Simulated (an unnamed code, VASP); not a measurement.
## Cross-check of Ti32O65 (start site: O_i (6-fold void)) between VASP and the unnamed code

Wanted: the spread between two codes on one cell, functional and k mesh. The cell is taken from a series of runs on this material, whose earlier steps may have relaxed, scaled, displaced or heated it; both programs get it as it stands.

Program: the unnamed code. Level of theory: plane waves, with VASP 6.6.1 beside it; r2SCAN. Results are calculated unless marked as measured.

## 1. The starting structure

The cell holds 97 atoms: 32 Ti and 65 O. Its edges and angles: a = 9.092 Å, b = 11.028 Å, c = 9.789 Å, α = 90.0°, β = 90.0°, γ = 90.0°. It derives from TiO2 (TiO2 (Pbcn)). Nearest the centre at fractional (0.000, 0.309, 0.375): O97 at 1.17 Å, O34 at 1.96 Å, O36 at 2.03 Å, O67 at 2.09 Å, O40 at 2.09 Å, O73 at 2.11 Å, Ti1 at 2.33 Å, Ti17 at 2.41 Å.

## 2. VASP: single point, r2SCAN

A single point takes one fixed geometry, so differences don't come from the geometry; what else differs is listed under the comparison.

Lines of VASP's logs that name or quote its potential files are left out.

Input file INCAR:

```
SYSTEM = Ti32O65
PREC = Accurate
ENCUT = 580
EDIFF = 1E-06
NELM = 120
ISMEAR = -1
SIGMA = 0.01
LREAL = Auto
ALGO = Normal
METAGGA = R2SCAN
LASPH = .TRUE.
NBANDS = 454
LORBIT = 11
LWAVE = .FALSE.
LCHARG = .FALSE.
ISIF = 2
ISYM = 0
GGA_COMPAT = .FALSE.
EFERMI = MIDGAP
LMIXTAU = .TRUE.
```

Input file POSCAR:

```
Ti32O65
1.0
    9.0921830200      0.0000000000      0.0000000000
    0.0000000000     11.0276845349      0.0000000000
    0.0000000000      0.0000000000      9.7892710761
Ti O
32 65
Direct
    0.2531362048      0.3385413047      0.3775575770
    0.9971201427      0.4138716849      0.1260453677
    0.2531955064      0.1641103834      0.1254416730
    0.0211005239      0.0720039293      0.3842950073
[... 1 atom line left out ...]
    0.0034582432      0.4153825941      0.6262985955
    0.2523464669      0.1619852825      0.6267510507
[... 4 atom lines left out ...]
    0.0004769296      0.5899558676      0.3761830587
[... 4 atom lines left out ...]
    0.7411703900      0.3555922338      0.3807516673
[... 1 atom line left out ...]
    0.7317659283      0.1611640764      0.1008637803
[... 3 atom lines left out ...]
    0.7529438853      0.1652839791      0.6245151580
[... 9 atom lines left out ...]
    0.3651283126      0.3111318045      0.0427171819
    0.1132561504      0.4403241914      0.4594413939
    0.3876933626      0.4420333819      0.2931511822
    0.1361223246      0.3120100996      0.2103394888
    0.3679669860      0.1933322462      0.2897177986
    0.1178126975      0.0597543222      0.2107280263
[... 1 atom line left out ...]
    0.1510173545      0.1883330078      0.4630305240
    0.3677381235      0.3119372167      0.5428755260
    0.1127665945      0.4424842095      0.9618161813
[... 1 atom line left out ...]
    0.1363424232      0.3105564958      0.7109396046
[... 1 atom line left out ...]
    0.1156268593      0.0601843019      0.7121023721
[... 1 atom line left out ...]
    0.1353787827      0.1936444324      0.9613285455
[... 1 atom line left out ...]
    0.1206729139      0.9399323546      0.4651587615
[... 3 atom lines left out ...]
    0.1149478094      0.5601027318      0.2104916481
[... 1 atom line left out ...]
    0.1367760262      0.6925381551      0.4609087769
[... 5 atom lines left out ...]
    0.1146270568      0.5606150584      0.7110002016
    0.3836149135      0.5615298824      0.5426651609
[... 1 atom line left out ...]
    0.8613220859      0.3064392979      0.0437648487
    0.6109301031      0.4503261322      0.4664805927
    0.8810126127      0.4514128109      0.2891481583
    0.6422777068      0.3083841205      0.2121240920
    0.8562513169      0.1410276640      0.2763188026
[... 1 atom line left out ...]
    0.8827235733      0.0578531499      0.0380693981
    0.6436353244      0.1965349688      0.4545166757
    0.8590242167      0.3176360061      0.5456564423
[... 1 atom line left out ...]
    0.8863998702      0.4449055754      0.7919713459
    0.6354204857      0.3125375449      0.7103510356
    0.8650446831      0.1943921347      0.7907765770
[... 1 atom line left out ...]
    0.8900243469      0.0616538337      0.5410504138
[... 3 atom lines left out ...]
    0.8954236204      0.9292094785      0.2930254416
[... 1 atom line left out ...]
    0.8639250136      0.6914207248      0.2914782112
    0.6143460620      0.5594698132      0.2135648233
    0.8852190835      0.5599396258      0.0405354288
[... 7 atom lines left out ...]
    0.8861561521      0.5618764980      0.5414814151
[... 1 atom line left out ...]
    0.9197813297      0.2357796924      0.3314893251
```

Input file KPOINTS:

```
Points of the shifted mesh
8
Reciprocal
 0.2500000000  0.2500000000  0.2500000000 1
 0.2500000000  0.2500000000  0.7500000000 1
 0.2500000000  0.7500000000  0.2500000000 1
 0.2500000000  0.7500000000  0.7500000000 1
 0.7500000000  0.2500000000  0.2500000000 1
 0.7500000000  0.2500000000  0.7500000000 1
 0.7500000000  0.7500000000  0.2500000000 1
 0.7500000000  0.7500000000  0.7500000000 1
```

PAW data sets: Ti_sv and O (PBE family, release 64).

Launch:

```sh
> export OMP_NUM_THREADS=4
> mpirun -np 1 vasp_std
```

Numbers of over 12 decimals in the logs are rounded to 6 here.

The log of the run:

```text
[banner, memory and clock lines left out]
running    1 mpi-ranks, on    1 nodes
[...]
Offloading initialized ...    1 GPUs detected
[...]
|                                                                             |
|               ----> ADVICE to this user running VASP <----                  |
|                                                                             |
|     You enforced a specific xc type in the INCAR file but a different       |
|     [... a line on the potential file left out ...]
|     I HOPE YOU KNOW WHAT YOU ARE DOING!                                     |
|                                                                             |

 LDA part: xc-table for (None), standard interpolation
 POSCAR, INCAR and KPOINTS ok, starting setup
[...]
entering main loop
       N       E                     dE             d eps       ncg     rms          rms(c)
DAV:   1     0.143757844098E+05    0.14376E+05   -0.40060E+05  7264   0.226E+03
DAV:   2     0.203885068440E+04   -0.12337E+05   -0.11878E+05  7264   0.717E+02
DAV:   3    -0.122661600540E+04   -0.32655E+04   -0.31395E+04  8696   0.310E+02
DAV:   4    -0.160026699514E+04   -0.37365E+03   -0.37230E+03 10040   0.111E+02
[...]
DAV:  18    -0.111982712976E+04   -0.68034E-05   -0.43683E-06  6848   0.577E-03    0.384E-03
DAV:  19    -0.111982713280E+04   -0.30405E-05   -0.16351E-06  5088   0.329E-03    0.183E-03
DAV:  20    -0.111982713294E+04   -0.13413E-06   -0.67121E-07  4736   0.227E-03
   1 F= -.11198271E+04 E0= -.11198271E+04  d E =0.000000E+00
```

OUTCAR, selected parts (step 2):

```text
  FREE ENERGIE OF THE ION-ELECTRON SYSTEM (eV)
  ---------------------------------------------------
  free  energy   TOTEN  =     -1119.8271329373 eV

  energy  without entropy=    -1119.8271329373  energy(sigma->0) =    -1119.82713294
```

This run has no spin polarisation, so a moment on Ti, if there is one, isn't seen.

## 3. The unnamed code: single point, r2SCAN

The unnamed code runs on its PAW soft_1 files.

The same cell, functional, mesh and smearing now go to the unnamed code.

Input file input.yaml:

```yaml
crystal:
  checkpoint: "../qp1_M1.relax.run"
  host: checkpoint
basis:
  ecutwfc: 500
  xc_grid: 2
hamiltonian:
  xc: r2scan
  pseudopotentials: { kind: paw, paw: { folder: soft_1 } }
kpoints:
  mp_grid: { grid: [2, 2, 2], shift: [0.5, 0.5, 0.5] }
scf:
  occupations: { method: fermi_dirac, width: 0.01 }
  max_iter: 60
output:
  forces: true
  eigenvalues: true
  charged_corrections: { defect_position: [0.0, 0.308589, 0.375] }
checkpoint:
  read: "../qp1_M1.relax.run"
  write: "../qp1_M1.point_neutral.run"
  compress: false
  write_wavefunctions: false
  write_every: 100000
```

Launch:

```sh
> dft run input.yaml --threads 32 --pin off --max-ram 56524MiB --backend cuda --events-out ev --progress --plain --runs-dir out --max-vram 78GiB
```

The log of the run:

```text
Warning: checkpoint.read: spin treatment differs: saved collinear, current unpolarized; the saved charge density seeds this run and the saved magnetisation is not carried: this deck is unpolarised; the saved density holds an absolute magnetisation of 1.2e0 μB; saved orbitals and DFT+U occupations are not carried; the saved kinetic-energy density and PAW projector densities are carried summed over spin
checkpoint.read: the saved state was converged at a total charge of 1 e, and this run's is 0 e: a saved density that it takes is scaled to its electron count
crystal.checkpoint: the structure is that of <dir>, a `relax` run, at its step 21: its result, under r2scan at a charge of 1 e; 97 atoms read, 0 with a starting moment; this deck's charge is 0 e; crystal.structure_sha256 for this input is
Engine: dft, aarch64-unknown-linux-gnu
Pseudopotentials: kind: paw
Pseudopotential: Ti, paw, valence charge 12, recommended cutoff 500 eV (meta_gga), soft_1/Ti.paw
Pseudopotential: O, paw, valence charge 6, recommended cutoff 500 eV (meta_gga), soft_1/O.paw
Functional definition: r2SCAN
  parameter k0 = 0.174
  parameter k1 = 0.065
  parameter a1 = 4.9479
  exchange = r2scan_x(k0 = k0, k1 = k1, a1 = a1)
  correlation = r2scan_c
[...]
Crystal: 97 atoms, lattice volume = 981.528 Å³
Basis set: ecut = 500 eV, 24899 PW (Γ), exchange–correlation on 144×162×144 points (8 copies of the dense FFT grid, shifted against one another)
Bands: 484, of which v1, the nominal top of the filled ones, is band 387 counted from 1 (386 counted from 0)
Symmetry: 1 space group operations
Space group: P1 (ITA 1), of the structure as read, at distance tolerance 9.9e-5 Å
k-points: 4 of 8 (time reversal used)
Non-local potential: Ti, projectors of the file, l = 0: 3, l = 1: 2, l = 2: 3, l = 3: 1
Non-local potential: O, projectors of the file, l = 0: 2, l = 1: 2, l = 2: 1
PAW form: soft (Blöchl's): semilocal exchange-correlation on the pseudo side does not see the compensation charge
PAW frozen core: Ti, regenerated for the run's functional (the file was generated under x = pbe(κ = 0.804, μ = 0.219515), c = pbe(β = 0.066725))
PAW frozen core: O, regenerated for the run's functional (the file was generated under x = pbe(κ = 0.804, μ = 0.219515), c = pbe(β = 0.066725))
PAW one-centre angular grid: Ti, 590 points (default); XC on 160 Gauss nodes
PAW one-centre angular grid: O, 302 points (default); XC on 160 Gauss nodes
Initial density: read from a saved state, or passed on in memory by an earlier SCF of this step, an earlier step, the calling program or the single point that the run made first
Initial wavefunctions: pseudopotential atomic-orbital guess
[...]
Functional: x = r2scan, c = r2scan; τ floored in thin density (d = 2e-4 eV/Å³)
iter 1 solved again at ethr=4.93e-4 eV; its pass at ethr=3.10e-3 eV (dr2=3.82e0 eV) is discarded
SCF iter   1: F=—  HF=-117245.520054 eV  |F-HF|=—  |Δ(HF+E_count)|=         —  Δρ=1.54e-2  dr2=3.81e0  dr2_τ=1.12e-1  ethr=4.93e-4  ⟨swp⟩=2.8  Hψ=8356  notcnv=0
preconditioner: auto → Resta (q_TF=auto, 2.622 Å⁻¹)  ε∞=7.7  [insulator: Δε(μ)=2.665 eV  Ē_g=10.402 eV  σ=0.010 eV  W_gap=1.00  n_scr=286 (ndim 8)  ℏωp=27.0 eV  f_vac=0.016  D(μ)=0.00/eV (n_scr^D=0)  ε∞_Penn≈7.7]
SCF iter   2: F=—  HF=-117244.761040 eV  |F-HF|=—  |Δ(HF+E_count)|=   7.59e-1  Δρ=6.15e-3  dr2=6.09e-1  dr2_τ=3.96e-2  ethr=4.92e-4  ⟨swp⟩=3.5  Hψ=3370  notcnv=0
[...]
SCF iter   4: F=—  HF=-117244.634863 eV  |F-HF|=—  |Δ(HF+E_count)|=   1.47e-2  Δρ=1.76e-3  dr2=3.22e-2  dr2_τ=3.61e-3  ethr=1.60e-5  ⟨swp⟩=5.8  Hψ=3208  notcnv=0  defer=168
automatic band count: iteration 4 solves 448 bands in place of 484: the levels show a gap, and the empty bands left out lie too high to hold charge; the band table lists the bands solved (type scf.n_extra_bands for more)
SCF iter   5: F=—  HF=-117244.626262 eV  |F-HF|=—  |Δ(HF+E_count)|=   8.60e-3  Δρ=6.08e-4  dr2=3.84e-3  dr2_τ=3.74e-4  ethr=4.16e-6  ⟨swp⟩=2.2  Hψ=3558  notcnv=0  defer=175
SCF iter   6: F=—  HF=-117244.630365 eV  |F-HF|=—  |Δ(HF+E_count)|=   4.10e-3  Δρ=2.84e-4  dr2=6.08e-4  dr2_τ=6.08e-5  ethr=4.96e-7  ⟨swp⟩=2.0  Hψ=2722  notcnv=0  defer=175
[...]
SCF 1 converged in 11 iterations: F = -117244.633380 eV  dr2 = 6.15e-8
[...]
SCF converged after 11 iterations
[...]
k-point 3: bands = ["-50.0115", "-50.0058", "-49.9937", "-49.9917", "-49.9888", "-49.9865", "-49.9767", "-49.9722", "-49.9614", "-49.9519", "-49.9475", "-49.9446", "-49.9414", "-49.9160", "-49.9025", "-49.8960", "-49.8937", "-49.8731", "-49.8520", "-49.8508", "-49.8372", "-49.8322", "-49.8253", "-49.8173", "-49.7968", "-49.7791", "-49.7756", "-49.7465", "-49.6977", "-49.5841", "-49.5772", "-49.3067", "-25.3511", "- [...]
```

Wall time 4.1 s (1 × NVIDIA GB200 (shared by up to 2 runs) with 32 threads of Arm Neoverse V2, shared host); peak memory 1.5 GiB.

## 4. Side by side

Known differences besides the potentials themselves: VASP keeps PBE cores, the unnamed code makes them for the functional; the cutoff is 500 eV in the unnamed code and 580 eV in VASP (PREC = Accurate, projectors in real space); in our runs with r2SCAN, forces from VASP's data set Ti_sv part from the unnamed code's all-electron ones, so neither program is the reference here. Total energies have different zeros and are not compared.

Both answers:

| quantity | unnamed code | VASP | difference |
| --- | --- | --- | --- |
| gap on the k mesh (eV) | 1.039 | 1.057 | -0.018 |

Forces on 7 of the 97 atoms, those with the largest forces and the largest differences (eV/Å; atoms numbered as in POSCAR):

| atom | unnamed code x, y, z | VASP x, y, z |
| --- | --- | --- |
| Ti2 | -0.053, -0.828, 0.671 | -0.058, -0.739, 0.676 |
| Ti4 | -2.213, 2.000, -1.391 | -2.223, 1.952, -1.384 |
| Ti17 | 1.557, -1.508, -0.448 | 1.626, -1.639, -0.464 |
| Ti19 | 1.287, -0.268, 1.733 | 1.374, -0.203, 1.872 |
| O69 | -1.472, -2.640, -1.421 | -1.829, -3.150, -1.759 |
| O73 | 0.234, 0.593, 1.025 | 0.200, 0.536, 1.023 |
| O97 | 0.812, 2.195, 1.189 | 1.068, 2.788, 1.451 |

The forces differ by 76 meV/Å r.m.s., which is 16.2 % of the r.m.s. force of 0.470 eV/Å (both taken over all components). A gap on the mesh is an upper bound, since the band edges may lie between its points.

## 5. What came out

```
r.m.s. force difference (single point, r2SCAN) : 16 % of the r.m.s. force
```

The r.m.s. force difference is 16 % of the r.m.s. force (single point, r2SCAN), beyond the 3 % picked in this series as the mark of a large difference. What causes the difference of the single point, r2SCAN pair stays open here. How closely two codes agree says nothing of how well the functional describes the real material.

[Lines on the potential files, build, host, timing and source positions are cut from VASP's logs without a mark.]

[Logs are printed without paths, hosts, clocks, repeated set-up lines and the standing remarks that a program may print on its own settings, such as how far it seeks lower states.]

[Hosts, paths, dates, database ids (printed as entryN), source tags and the programs' standing remarks are cut or masked in the printed files.]

[VASP runs that did not converge can be left out without a line of their own.]
